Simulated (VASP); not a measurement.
# Lu2Pd2Pb (P4/mbm) in VASP: single point with r2SCAN

Aim: the single point of Lu2Pd2Pb with r2SCAN.

All numbers are computed with VASP 6.6.1; they aren't measurements. Logs are shortened: lines on timing, memory, paths and dates and some standing lists are left out, and cuts for length are marked.

## (1) The cell of the first run

Symmetry: P4/mbm, No. 127, tetragonal system. The conventional cell has a = 7.708 Å, b = 7.708 Å, c = 3.586 Å, α = 90.00°, β = 90.00°, γ = 90.00°. Pd (site symmetry m2m) has 3 Pd at 2.76 to 3.59 Å and 6 Lu at 2.86 to 2.92 Å and 2 Pb at 3.04 Å within 3.6 Å. Lu (site symmetry m2m) has 6 Pd at 2.86 to 2.92 Å and 4 Pb at 3.38 Å and 3 Lu at 3.59 to 3.70 Å within 3.8 Å. Pb (site symmetry 4/m) has 4 Pd at 3.04 Å and 8 Lu at 3.38 Å and 2 Pb at 3.59 Å within 4.0 Å.

## (2) Single point, r2SCAN

POSCAR reads:

```
Lu2Pd2Pb
1.0
    7.7079050243      0.0000000000      0.0000000000
    0.0000000000      7.7079050243      0.0000000000
    0.0000000000      0.0000000000      3.5861117293
Pd Lu Pb
4 4 2
Direct
    0.3734353738      0.8734353738      0.0000000000
    0.1265646262      0.3734353738      0.0000000000
    0.6265646262      0.1265646262      0.0000000000
    0.8734353738      0.6265646262      0.0000000000
    0.1695348672      0.6695348672      0.5000000000
    0.3304651328      0.1695348672      0.5000000000
    0.8304651328      0.3304651328      0.5000000000
    0.6695348672      0.8304651328      0.5000000000
    0.0000000000      0.0000000000      0.0000000000
    0.5000000000      0.5000000000      0.0000000000
```

INCAR.step1 reads:

```
ALGO     = Normal         # electronic algorithm
EDIFF    = 1E-4           # SCF threshold, eV
ENCUT    = 520            # plane-wave cutoff, eV
GGA      = PE             # functional
ISMEAR   = -1             # smearing method
KPAR     = 4            
LASPH    = T              # aspherical terms in the spheres
LCHARG   = F              # write CHGCAR
LREAL    = F              # projectors in reciprocal space
LWAVE    = T              # write WAVECAR
NBANDS   = 95             # bands
NELM     = 60             # most SCF steps
PREC     = Accurate       # precision mode
SIGMA    = 0.1            # smearing width, eV
```

INCAR.step2 reads:

```
ALGO     = Normal         # electronic algorithm
EDIFF    = 1E-7           # SCF threshold, eV
ENCUT    = 520            # plane-wave cutoff, eV
ISIF     = 2              # what is computed and relaxed
ISMEAR   = -1             # smearing method
ISTART   = 1            
KPAR     = 4            
LASPH    = T              # aspherical terms in the spheres
LCHARG   = F              # write CHGCAR
LMIXTAU  = T            
LREAL    = F              # projectors in reciprocal space
LWAVE    = F              # write WAVECAR
METAGGA  = R2SCAN         # meta-GGA
NBANDS   = 95             # bands
NELM     = 60             # most SCF steps
PREC     = Accurate       # precision mode
SIGMA    = 0.1            # smearing width, eV
```

KPOINTS reads:

```
k-points
0
Gamma
  4 4 9
```

Potentials or basis: VASP PAW PBE potentials, release 64 (Pd, Lu, Pb_d).

The run is started by

```console
cat potpaw_PBE.64/Pd/POTCAR potpaw_PBE.64/Lu/POTCAR potpaw_PBE.64/Pb_d/POTCAR > POTCAR
cp INCAR.step1 INCAR
mpirun -np 4 vasp_std > vasp.out
cp INCAR.step2 INCAR
mpirun -np 4 vasp_std > vasp.out
```

OUTCAR:

```text
EDIFF = 1E-7
   ENCUT = 520
   ISIF = 2
   ISMEAR = -1
   ISTART = 1
   LASPH = T
   LREAL = F
   METAGGA = R2SCAN
   NELM = 60
   PREC = Accurate

 ion  position               nearest neighbor table
   1  0.373  0.873  0.000-   3 2.76   5 2.86   5 2.86   8 2.92   6 2.92   6 2.92   8 2.92  10 3.04
                             9 3.04
   2  0.127  0.373  0.000-   4 2.76   6 2.86   6 2.86   7 2.92   5 2.92   5 2.92   7 2.92  10 3.04
                             9 3.04
   3  0.627  0.127  0.000-   1 2.76   7 2.86   7 2.86   8 2.92   6 2.92   6 2.92   8 2.92  10 3.04
                             9 3.04
   4  0.873  0.627  0.000-   2 2.76   8 2.86   8 2.86   5 2.92   5 2.92   7 2.92   7 2.92  10 3.04
                             9 3.04
   5  0.170  0.670  0.500-   1 2.86   1 2.86   4 2.92   2 2.92   2 2.92   4 2.92  10 3.38   9 3.38
                             9 3.38  10 3.38   7 3.70
   6  0.330  0.170  0.500-   2 2.86   2 2.86   3 2.92   1 2.92   1 2.92   3 2.92  10 3.38   9 3.38
                             9 3.38  10 3.38   8 3.70
   7  0.830  0.330  0.500-   3 2.86   3 2.86   4 2.92   2 2.92   2 2.92   4 2.92  10 3.38   9 3.38
                             9 3.38  10 3.38   5 3.70
   8  0.670  0.830  0.500-   4 2.86   4 2.86   1 2.92   1 2.92   3 2.92   3 2.92  10 3.38   9 3.38
                             9 3.38  10 3.38   6 3.70
   9  0.000  0.000  0.000-   1 3.04   2 3.04   3 3.04   4 3.04   5 3.38   6 3.38   7 3.38   8 3.38
                             5 3.38   6 3.38   7 3.38   8 3.38
  10  0.500  0.500  0.000-   1 3.04   2 3.04   3 3.04   4 3.04   5 3.38   6 3.38   7 3.38   8 3.38
                             5 3.38   6 3.38   7 3.38   8 3.38

  LATTYP: Found a simple tetragonal cell.
 ALAT       =     7.7079050243
 C/A-ratio  =     0.4652511568

  Lattice vectors:

 A1 = (   7.7079050243,   0.0000000000,   0.0000000000)
 A2 = (   0.0000000000,   7.7079050243,   0.0000000000)
 A3 = (   0.0000000000,   0.0000000000,   3.5861117293)

Analysis of symmetry for initial positions (statically):
=====================================================================
 Subroutine PRICEL returns:
 Original cell was already a primitive cell.

 Routine SETGRP: Setting up the symmetry group for a
 simple tetragonal supercell.

 Subroutine GETGRP returns: Found 16 space group operations
 (whereof  8 operations were pure point group operations)
 out of a pool of 16 trial point group operations.

The static configuration has the point symmetry C_4h.
 The point group associated with its full space group is D_4h.

Analysis of symmetry for dynamics (positions and initial velocities):
=====================================================================
 Subroutine PRICEL returns:
 Original cell was already a primitive cell.

 Routine SETGRP: Setting up the symmetry group for a
 simple tetragonal supercell.

 Subroutine GETGRP returns: Found 16 space group operations
 (whereof  8 operations were pure point group operations)
 out of a pool of 16 trial point group operations.

The dynamic configuration has the point symmetry C_4h.
 The point group associated with its full space group is D_4h.

 Subroutine INISYM returns: Found 16 space group operations
 (whereof  8 operations are pure point group operations),
 and found     1 'primitive' translations

----------------------------------------------------------------------------------------

                                     Primitive cell

  volume of cell :     213.0574

  direct lattice vectors                    reciprocal lattice vectors
     7.707905024  0.000000000  0.000000000     0.129736938  0.000000000  0.000000000
     0.000000000  7.707905024  0.000000000     0.000000000  0.129736938  0.000000000
     0.000000000  0.000000000  3.586111729     0.000000000  0.000000000  0.278853554

  length of vectors
     7.707905024  7.707905024  3.586111729     0.129736938  0.129736938  0.278853554

  position of ions in fractional coordinates (direct lattice)
     0.373435374  0.873435374  0.000000000
     0.126564626  0.373435374  0.000000000
     0.626564626  0.126564626  0.000000000
     0.873435374  0.626564626  0.000000000
     0.169534867  0.669534867  0.500000000
     0.330465133  0.169534867  0.500000000
     0.830465133  0.330465133  0.500000000
     0.669534867  0.830465133  0.500000000
     0.000000000  0.000000000  0.000000000
     0.500000000  0.500000000  0.000000000

  ion indices of the primitive-cell ions
   primitive index   ion index
                 1           1
                 2           2
                 3           3
                 4           4
                 5           5
                 6           6
                 7           7
                 8           8
                 9           9
                10          10

----------------------------------------------------------------------------------------

 KPOINTS: k-points

Automatic generation of k-mesh.
 Grid dimensions read from file:
 generate k-points for:    4    4    9

 Generating k-lattice:

  Cartesian coordinates                     Fractional coordinates (reciprocal lattice)
     0.032434235  0.000000000  0.000000000     0.250000000  0.000000000  0.000000000
     0.000000000  0.032434235  0.000000000     0.000000000  0.250000000  0.000000000
     0.000000000  0.000000000  0.030983728     0.000000000  0.000000000  0.111111111

  Length of vectors
     0.032434235  0.032434235  0.030983728

  Shift w.r.t. Gamma in fractional coordinates (k-lattice)
     0.000000000  0.000000000  0.000000000

 Subroutine IBZKPT returns following result:
 ===========================================

 Found     30 irreducible k-points:

 Following reciprocal coordinates:
            Coordinates               Weight
  0.000000  0.000000  0.000000      1.000000
  0.250000  0.000000  0.000000      4.000000
  0.500000  0.000000  0.000000      2.000000
  0.250000  0.250000  0.000000      4.000000
  0.500000  0.250000  0.000000      4.000000
  0.500000  0.500000  0.000000      1.000000
[... 16 lines left out ...]
  0.500000  0.250000  0.333333      8.000000
  0.500000  0.500000  0.333333      2.000000
 [... further k-points ...]
   k-points           NKPTS =     30   k-points in BZ     NKDIM =     30   number of bands    NBANDS=     95
   number of dos      NEDOS =    301   number of ions     NIONS =     10
   total plane-waves  NPLWV = 100800
   dimension x,y,z NGX =    60 NGY =   60 NGZ =   28
   dimension x,y,z NGXF=   120 NGYF=  120 NGZF=   56
   ions per type =               4   4   2
   NGX,Y,Z   is equivalent  to a cutoff of  12.94, 12.94, 12.98 a.u.
   NGXF,Y,Z  is equivalent  to a cutoff of  25.88, 25.88, 25.96 a.u.
 SYSTEM =  unknown system
   PREC   = accura    normal or accurate (medium, high low for compatibility)
   ISTART =      1    job   : 0-new  1-cont  2-samecut
   ICHARG =      0    charge: 1-file 2-atom 10-const
   ISPIN  =      1    spin polarized calculation?
   LNONCOLLINEAR =      F non collinear calculations
   LSORBIT =      F    spin-orbit coupling
   LASPH  =      T    aspherical Exc in radial PAW
   ENCUT  =  520.0 eV  38.22 Ry    6.18 a.u.  14.33 14.33  6.67*2*pi/ulx,y,z
   NELM   =     60;   NELMIN=  2; NELMDL=  0     # of ELM steps
   EDIFF  = 0.1E-06   stopping-criterion for ELM
   LREAL  =      F    real-space projection
   EDIFFG = 0.1E-05   stopping-criterion for IOM
   NSW    =      0    number of steps for IOM
   IBRION =     -1    ionic relax: 0-MD 1-quasi-New 2-CG
   NFREE  =      0    steps in history (QN), initial steepest desc. (CG)
   ISIF   =      2    stress and relaxation
   ISYM   =      2    0-nonsym 1-usesym 2-fastsym
   POTIM  = 0.5000    time-step for ionic-motion
   TEBEG  =    0.0;   TEEND  =   0.0 temperature during run
   PSTRESS=    0.0 pullay stress
   NELECT =     168.0000    total number of electrons
   NUPDOWN=      -1.0000    fix difference up-down
   EMIN   =  10.00;   EMAX   =-10.00  energy-range for DOS
   EFERMI =   0.00;   METHOD = LEGACY
   ISMEAR =    -1;   SIGMA  =   0.10  broadening in eV -4-tet -1-fermi 0-gaus
   EFERMI_NEDOS =   21; number of points for ismear=-14 and -15
   IALGO  =     38    algorithm
   IMIX   =      4    mixing-type and parameters
     AMIX     =   0.40;   BMIX     =  1.00
     AMIX_MAG =   1.60;   BMIX_MAG =  1.00
  volume/ion in A,a.u.               =      21.31       143.78
  Fermi-wavevector in a.u.,A,eV,Ry     =   1.512443  2.858103 31.123117  2.287485
  Thomas-Fermi vector in A             =   2.622367
   LORBIT       =      0    0 simple, 1 ext, 2 COOP (PROOUT), +10 PAW based schemes
   METAGGA = R2SCAN    functional components
   LHFCALC =     F    Hartree Fock is set to
   AEXX    =    0.0000 exact exchange contribution
   IVDW    =     0    specifies the selected vdW correction
   LEPSILON=     F    determine dielectric tensor
   LRPA    =     F    only Hartree local field effects (RPA)
 non-spin polarized calculation
  energy-cutoff  :      520.00
  volume of cell :      213.06
 maximum number of plane-waves:      5781
 NGX is ok and might be reduce to    60
   NGX = 29   NGY = 29   NGZ = 13

 number of electron     168.0000021 magnetization

 Free energy of the ion-electron system (eV)
  ---------------------------------------------------
  ext. energy  EPLUGINS =         0.00000000
  ---------------------------------------------------
  free energy    TOTEN  =      -365.35460066 eV

  energy without entropy =     -365.20000500  energy(sigma->0) =     -365.27730283

 E-fermi :   6.4547     XC(G=0): -12.7167

 val. band max:        6.4076712947   @ k =   0.2500   0.0000   0.0000
 cond. band min:       6.4610043046   @ k =   0.5000   0.0000   0.0000
 fundamental gap:      0.0533330100
 Fermi energy:         6.4547411275

 k-point     1 :       0.0000    0.0000    0.0000
  band No.  band energies     occupation
      1     -51.6814      2.00000
      2     -51.6789      2.00000
      3     -51.6781      2.00000
      4     -51.6781      2.00000
      5     -21.8076      2.00000
      6     -21.7939      2.00000
[... 87 lines left out ...]
     94       9.8548      0.00000
     95       9.9851      0.00000

 k-point     2 :       0.2500    0.0000    0.0000
  band No.  band energies     occupation
      1     -51.6811      2.00000
      2     -51.6794      2.00000
      3     -51.6780      2.00000
      4     -51.6779      2.00000
      5     -21.8070      2.00000
      6     -21.7973      2.00000
[... 2243 lines left out ...]
     94       9.1207      0.00000
     95       9.7335      0.00000

 [... further k-points ...]
[... 5 lines left out ...]
  --------------------------------------------------------------------------------------
  -------------------------------------------------------------------------------------
  Total        0.5762802      0.5762802      0.6076529      0.0000000     -0.0000000     -0.0000000
  in kB        4.3335891      4.3335891      4.5695103      0.0000000     -0.0000000     -0.0000000
  external PRESSURE =       4.4122295 kB  Pullay stress =       0.0000000 kB

 VOLUME and BASIS-vectors are now :
 -----------------------------------------------------------------------------
  energy-cutoff  :      520.00
  volume of cell :      213.06
      direct lattice vectors                 reciprocal lattice vectors
     7.707905024  0.000000000  0.000000000     0.129736938  0.000000000  0.000000000
     0.000000000  7.707905024  0.000000000     0.000000000  0.129736938  0.000000000
     0.000000000  0.000000000  3.586111729     0.000000000  0.000000000  0.278853554

 POSITION                                       TOTAL-FORCE (eV/Angst)
 -----------------------------------------------------------------------------------
      2.87840      6.73236      0.00000        -0.000832     -0.000832      0.000000
      0.97555      2.87840      0.00000         0.000832     -0.000832      0.000000
      4.82950      0.97555      0.00000         0.000832      0.000832      0.000000
      6.73236      4.82950      0.00000        -0.000832      0.000832     -0.000000
      1.30676      5.16071      1.79306         0.009734      0.009734      0.000000
      2.54719      1.30676      1.79306        -0.009734      0.009734      0.000000
      6.40115      2.54719      1.79306        -0.009734     -0.009734     -0.000000
      5.16071      6.40115      1.79306         0.009734     -0.009734     -0.000000
      0.00000      0.00000      0.00000         0.000000      0.000000      0.000000
      3.85395      3.85395      0.00000         0.000000      0.000000      0.000000
 -----------------------------------------------------------------------------------
    total drift:                                0.000000      0.000000     -0.000000

  FREE ENERGIE OF THE ION-ELECTRON SYSTEM (eV)
  ---------------------------------------------------
  free  energy   TOTEN  =      -365.3546006650 eV

  energy  without entropy=     -365.2000050043  energy(sigma->0) =     -365.27730283
```

It took 12 min on 4 MPI ranks of Intel Xeon Platinum 8375C at 2.90GHz (Ice Lake), shared host; peak memory 0.69 GiB.

Results:

| Item | Value |
| --- | --- |
| Free energy | -365.3546 eV |
| Pressure | 0.4 GPa |
| Largest force | 0.014 eV/Å |
| Band gap on the k mesh | zero (bands 84 and 85 overlap by 1.86 eV) |

Forces in eV/Å, atoms in the order of the input:
```
Pd  -0.001 -0.001  0.000
Pd   0.001 -0.001  0.000
Pd   0.001  0.001  0.000
Pd  -0.001  0.001  0.000
Lu   0.010  0.010  0.000
Lu  -0.010  0.010  0.000
Lu  -0.010 -0.010  0.000
Lu   0.010 -0.010  0.000
Pb   0.000  0.000  0.000
Pb   0.000  0.000  0.000
```

Levels at points of the mesh, in eV from the Fermi level:
```
           k point  band 82  band 83  band 84  band 85  band 86  band 87
(0.00, 0.00, 0.00)    -1.37    -0.68     1.15     1.92     1.98     1.98
(0.50, 0.00, 0.00)    -0.72     0.01     0.01     1.19     1.19     2.18
(0.50, 0.50, 0.00)    -0.96    -0.45    -0.45     1.03     1.03     1.96
```

Caveat: the PAW data sets were made with another functional, which shifts forces and pressure a little; spin-orbit coupling is left out, which moves the levels of the heavy elements.

The gap in the log of VASP goes by the Fermi energy; the results here count the filled bands.